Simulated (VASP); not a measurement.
# SiGe (P6_3mc) in VASP: a series of runs, part 2 of 3

VASP 6.6.1. The steps go on from the part before.

## (3) Single point, PBE

File INCAR:

```
  PREC = Low
  ENCUT = 460
  EDIFF = 1E-6
  ISMEAR = 1
  SIGMA = 0.15
  LREAL = False
  LASPH = True
  NELM = 100
  ALGO = Normal
  ISIF = 2
  LWAVE = False
  LCHARG = False
  GGA = PE
  NBANDS = 26
  ADDGRID = False
```

File KPOINTS:

```
Automatic mesh
0
Gamma
  10 10 6
```

File POSCAR:

```
SiGe
1.0
    3.9044512986      0.0000000000      0.0000000000
   -1.9522256493      3.3813540124      0.0000000000
    0.0000000000      0.0000000000      6.4507830000
Ge Si
2 2
Direct
    0.3333333333      0.6666666667      0.0003920000
    0.6666666667      0.3333333333      0.5003920000
    0.3333333333      0.6666666667      0.3746070000
    0.6666666667      0.3333333333      0.8746070000
```

Potentials or basis: VASP PAW PBE potentials, release 64 (Ge_d, Si).

Launch:

```console
cat potpaw_PBE.64/Ge_d/POTCAR potpaw_PBE.64/Si/POTCAR > POTCAR
mpirun -np 1 vasp_std > vasp.out
```

OUTCAR:

```text
PREC = Low
   ENCUT = 460
   EDIFF = 1E-6
   ISMEAR = 1
   LREAL = False
   LASPH = True
   NELM = 100
   ISIF = 2
   GGA = PE

 Found     56 irreducible k-points:

 Following reciprocal coordinates:
            Coordinates               Weight
  0.000000  0.000000  0.000000      1.000000
  0.100000  0.000000  0.000000      6.000000
  0.200000  0.000000  0.000000      6.000000
  0.300000 -0.000000  0.000000      6.000000
[... 253 lines left out ...]

  FORCE on cell =-STRESS in cart. coord.  units (eV):
  Direction    XX          YY          ZZ          XY          YZ          ZX
  --------------------------------------------------------------------------------------
  -------------------------------------------------------------------------------------
  Total        1.0108260      1.0108260      1.2436416      0.0000000     -0.0000000     -0.0000000
  in kB       19.0162076     19.0162076     23.3960609      0.0000000     -0.0000000     -0.0000000
  external PRESSURE =      20.4761587 kB  Pullay stress =       0.0000000 kB

 VOLUME and BASIS-vectors are now :
 -----------------------------------------------------------------------------
  energy-cutoff  :      460.00
  volume of cell :       85.17
      direct lattice vectors                 reciprocal lattice vectors
     3.904451299  0.000000000  0.000000000     0.256117934  0.147869758  0.000000000
    -1.952225649  3.381354012  0.000000000     0.000000000  0.295739516  0.000000000
     0.000000000  0.000000000  6.450783000     0.000000000  0.000000000  0.155019941

 POSITION                                       TOTAL-FORCE (eV/Angst)
 -----------------------------------------------------------------------------------
     -0.00000      2.25424      0.00253         0.000000     -0.000000      0.015322
      1.95223      1.12712      3.22792        -0.000000     -0.000000      0.015322
     -0.00000      2.25424      2.41651        -0.000000     -0.000000     -0.015322
      1.95223      1.12712      5.64190         0.000000      0.000000     -0.015322
 -----------------------------------------------------------------------------------
    total drift:                               -0.000024     -0.000042     -0.027361

  FREE ENERGIE OF THE ION-ELECTRON SYSTEM (eV)
  ---------------------------------------------------
  free  energy   TOTEN  =       -19.7188312536 eV

  energy  without entropy=      -19.7198017575  energy(sigma->0) =      -19.71915475
```

stdout:

```text
POSCAR found type information on POSCAR GeSi
 POSCAR found :  2 types and       4 ions
 scaLAPACK will be used
 LDA part: xc-table for (Slater+PW92), standard interpolation
 POSCAR, INCAR and KPOINTS ok, starting setup
 FFT: planning ... GRIDC
 FFT: planning ... GRID_SOFT
 FFT: planning ... GRID
 WAVECAR not read
 entering main loop
```

Wall time 29 s (1 thread of AMD EPYC 9R45 (Zen 5), shared host); peak memory 0.15 GiB.

The run converged, but some of its settings lie outside the range that counts as converged, so its numbers aren't taken as properties of the crystal.

What came out:

| Quantity | Value |
| --- | --- |
| Free energy | -19.7188 eV |
| Pressure | 2.0 GPa |
| Largest force | 0.015 eV/Å |
| Band gap on the k mesh | 0.46 eV, indirect (least direct gap 0.47 eV) |

## (4) Single point, PBE

Changes to INCAR since step 3:

```diff
@@ -1,2 +1,2 @@
-  PREC = Low
+  PREC = Normal
   ENCUT = 460
```

KPOINTS is that of step 3.

POSCAR is that of step 3.

Potentials or basis: VASP PAW PBE potentials, release 64 (Ge_d, Si).

Launch:

```console
cat potpaw_PBE.64/Ge_d/POTCAR potpaw_PBE.64/Si/POTCAR > POTCAR
mpirun -np 1 vasp_std > vasp.out
```

OUTCAR:

```text
PREC = Normal
   ENCUT = 460
   EDIFF = 1E-6
   ISMEAR = 1
   LREAL = False
   LASPH = True
   NELM = 100
   ISIF = 2
   GGA = PE

 Found     56 irreducible k-points:

 Following reciprocal coordinates:
            Coordinates               Weight
  0.000000  0.000000  0.000000      1.000000
  0.100000  0.000000  0.000000      6.000000
  0.200000  0.000000  0.000000      6.000000
  0.300000 -0.000000  0.000000      6.000000
  0.400000 -0.000000  0.000000      6.000000
  0.500000 -0.000000  0.000000      3.000000
   k-points           NKPTS =     56   k-points in BZ     NKDIM =     56   number of bands    NBANDS=     26
   number of dos      NEDOS =    301   number of ions     NIONS =      4
   total plane-waves  NPLWV =  14400
   dimension x,y,z NGX =    20 NGY =   20 NGZ =   36
   dimension x,y,z NGXF=    40 NGYF=   40 NGZF=   72
   ions per type =               2   2
   NGX,Y,Z   is equivalent  to a cutoff of   8.52,  8.52,  9.28 a.u.
   NGXF,Y,Z  is equivalent  to a cutoff of  17.03, 17.03, 18.56 a.u.
 SYSTEM =  unknown system
   PREC   = normal    normal or accurate (medium, high low for compatibility)
   ISTART =      0    job   : 0-new  1-cont  2-samecut
   ICHARG =      2    charge: 1-file 2-atom 10-const
   ISPIN  =      1    spin polarized calculation?
   LNONCOLLINEAR =      F non collinear calculations
   LSORBIT =      F    spin-orbit coupling
   LASPH  =      T    aspherical Exc in radial PAW
   ENCUT  =  460.0 eV  33.81 Ry    5.81 a.u.   6.83  6.83 11.28*2*pi/ulx,y,z
   NELM   =    100;   NELMIN=  2; NELMDL= -5     # of ELM steps
   EDIFF  = 0.1E-05   stopping-criterion for ELM
   LREAL  =      F    real-space projection
   EDIFFG = 0.1E-04   stopping-criterion for IOM
   NSW    =      0    number of steps for IOM
   IBRION =     -1    ionic relax: 0-MD 1-quasi-New 2-CG
   NFREE  =      0    steps in history (QN), initial steepest desc. (CG)
   ISIF   =      2    stress and relaxation
   ISYM   =      2    0-nonsym 1-usesym 2-fastsym
   POTIM  = 0.5000    time-step for ionic-motion
   TEBEG  =    0.0;   TEEND  =   0.0 temperature during run
   PSTRESS=    0.0 pullay stress
   NELECT =      36.0000    total number of electrons
   NUPDOWN=      -1.0000    fix difference up-down
   EMIN   =  10.00;   EMAX   =-10.00  energy-range for DOS
   EFERMI =   0.00;   METHOD = LEGACY
   ISMEAR =     1;   SIGMA  =   0.15  broadening in eV -4-tet -1-fermi 0-gaus
   EFERMI_NEDOS =   21; number of points for ismear=-14 and -15
   IALGO  =     38    algorithm
   IMIX   =      4    mixing-type and parameters
     AMIX     =   0.40;   BMIX     =  1.00
     AMIX_MAG =   1.60;   BMIX_MAG =  1.00
  volume/ion in A,a.u.               =      21.29       143.68
  Fermi-wavevector in a.u.,A,eV,Ry     =   1.228631  2.321775 20.538443  1.509533
  Thomas-Fermi vector in A             =   2.363549
   LORBIT       =      0    0 simple, 1 ext, 2 COOP (PROOUT), +10 PAW based schemes
   GGA     = PE    functional components
   LHFCALC =     F    Hartree Fock is set to
   AEXX    =    0.0000 exact exchange contribution
   IVDW    =     0    specifies the selected vdW correction
   LEPSILON=     F    determine dielectric tensor
   LRPA    =     F    only Hartree local field effects (RPA)
 non-spin polarized calculation
 Methfessel and Paxton  Order N= 1 SIGMA  =   0.15
  energy-cutoff  :      460.00
  volume of cell :       85.17
 maximum number of plane-waves:      1926
   NGX = 13   NGY = 13   NGZ = 23

 number of electron      36.0000114 magnetization

 Free energy of the ion-electron system (eV)
  ---------------------------------------------------
  ext. energy  EPLUGINS =         0.00000000
  ---------------------------------------------------
  free energy    TOTEN  =       -19.71517009 eV

  energy without entropy =      -19.71614025  energy(sigma->0) =      -19.71549347

 E-fermi :   5.9784     XC(G=0):  -9.6913

 val. band max:        5.6058893993   @ k =   0.0000   0.0000   0.0000
 cond. band min:       6.0615061385   @ k =   0.5000  -0.0000   0.0000
 fundamental gap:      0.4556167391
 Fermi energy:         5.9784122457

 k-point     1 :       0.0000    0.0000    0.0000
  band No.  band energies     occupation
      1     -18.9539      2.00000
      2     -18.9539      2.00000
      3     -18.9506      2.00000
      4     -18.9506      2.00000
      5     -18.9478      2.00000
      6     -18.9478      2.00000
[... 18 lines left out ...]
     25       9.9093      0.00000
     26      12.1895      0.00000

 k-point     2 :       0.1000    0.0000    0.0000
  band No.  band energies     occupation
      1     -18.9540      2.00000
      2     -18.9534      2.00000
      3     -18.9507      2.00000
      4     -18.9500      2.00000
      5     -18.9475      2.00000
      6     -18.9471      2.00000
[... 18 lines left out ...]
     25      10.3504      0.00000
     26      11.4246      0.00000

 k-point     3 :       0.2000    0.0000    0.0000
  band No.  band energies     occupation
      1     -18.9547      2.00000
      2     -18.9521      2.00000
      3     -18.9511      2.00000
      4     -18.9487      2.00000
      5     -18.9463      2.00000
      6     -18.9454      2.00000
[... 18 lines left out ...]
     25      11.3605      0.00000
     26      11.4548      0.00000

 k-point     4 :       0.3000   -0.0000    0.0000
  band No.  band energies     occupation
      1     -18.9561      2.00000
      2     -18.9521      2.00000
      3     -18.9502      2.00000
      4     -18.9474      2.00000
      5     -18.9446      2.00000
      6     -18.9436      2.00000
[... 18 lines left out ...]
     25      12.2898      0.00000
     26      12.7699      0.00000

 k-point     5 :       0.4000   -0.0000    0.0000
  band No.  band energies     occupation
      1     -18.9572      2.00000
      2     -18.9527      2.00000
      3     -18.9488      2.00000
      4     -18.9465      2.00000
      5     -18.9431      2.00000
      6     -18.9421      2.00000
[... 18 lines left out ...]
     25      12.4421      0.00000
     26      13.5483      0.00000

 k-point     6 :       0.5000   -0.0000    0.0000
  band No.  band energies     occupation
      1     -18.9576      2.00000
      2     -18.9531      2.00000
      3     -18.9483      2.00000
      4     -18.9462      2.00000
      5     -18.9425      2.00000
      6     -18.9416      2.00000
[... 18 lines left out ...]
     25      12.5926      0.00000
     26      13.7251      0.00000

 [... further k-points ...]

------------------------ aborting loop because EDIFF is reached ----------------------------------------

  FORCE on cell =-STRESS in cart. coord.  units (eV):
  Direction    XX          YY          ZZ          XY          YZ          ZX
  --------------------------------------------------------------------------------------
  -------------------------------------------------------------------------------------
  Total        1.1207211      1.1207211      1.0808998      0.0000000      0.0000000      0.0000000
  in kB       21.0836144     21.0836144     20.3344728      0.0000000      0.0000000      0.0000000
  external PRESSURE =      20.8339005 kB  Pullay stress =       0.0000000 kB

 VOLUME and BASIS-vectors are now :
 -----------------------------------------------------------------------------
  energy-cutoff  :      460.00
  volume of cell :       85.17
      direct lattice vectors                 reciprocal lattice vectors
     3.904451299  0.000000000  0.000000000     0.256117934  0.147869758  0.000000000
    -1.952225649  3.381354012  0.000000000     0.000000000  0.295739516  0.000000000
     0.000000000  0.000000000  6.450783000     0.000000000  0.000000000  0.155019941

 POSITION                                       TOTAL-FORCE (eV/Angst)
 -----------------------------------------------------------------------------------
     -0.00000      2.25424      0.00253        -0.000000     -0.000000      0.016163
      1.95223      1.12712      3.22792         0.000000      0.000000      0.016163
     -0.00000      2.25424      2.41651        -0.000000      0.000000     -0.016163
      1.95223      1.12712      5.64190         0.000000     -0.000000     -0.016163
 -----------------------------------------------------------------------------------
    total drift:                                0.000001      0.000001     -0.000773

  FREE ENERGIE OF THE ION-ELECTRON SYSTEM (eV)
  ---------------------------------------------------
  free  energy   TOTEN  =       -19.7151700860 eV

  energy  without entropy=      -19.7161402472  energy(sigma->0) =      -19.71549347
```

stdout:

```text
POSCAR found type information on POSCAR GeSi
 POSCAR found :  2 types and       4 ions
 scaLAPACK will be used
 LDA part: xc-table for (Slater+PW92), standard interpolation
 POSCAR, INCAR and KPOINTS ok, starting setup
 FFT: planning ... GRIDC
 FFT: planning ... GRID_SOFT
 FFT: planning ... GRID
 WAVECAR not read
 entering main loop
```

It took 29 s on 1 thread of AMD EPYC 9R45 (Zen 5), shared host; peak memory 0.17 GiB.

These settings aren't checked as converged: the numbers below hold their error.

What came out:

```yaml
Free_energy: -19.7152 eV
Pressure: 2.1 GPa
Largest_force: 0.016 eV/Å
Band_gap_on_the_k_mesh: 0.46 eV, indirect (least direct gap 0.47 eV)
```

(Continued in part 3 of 3.)
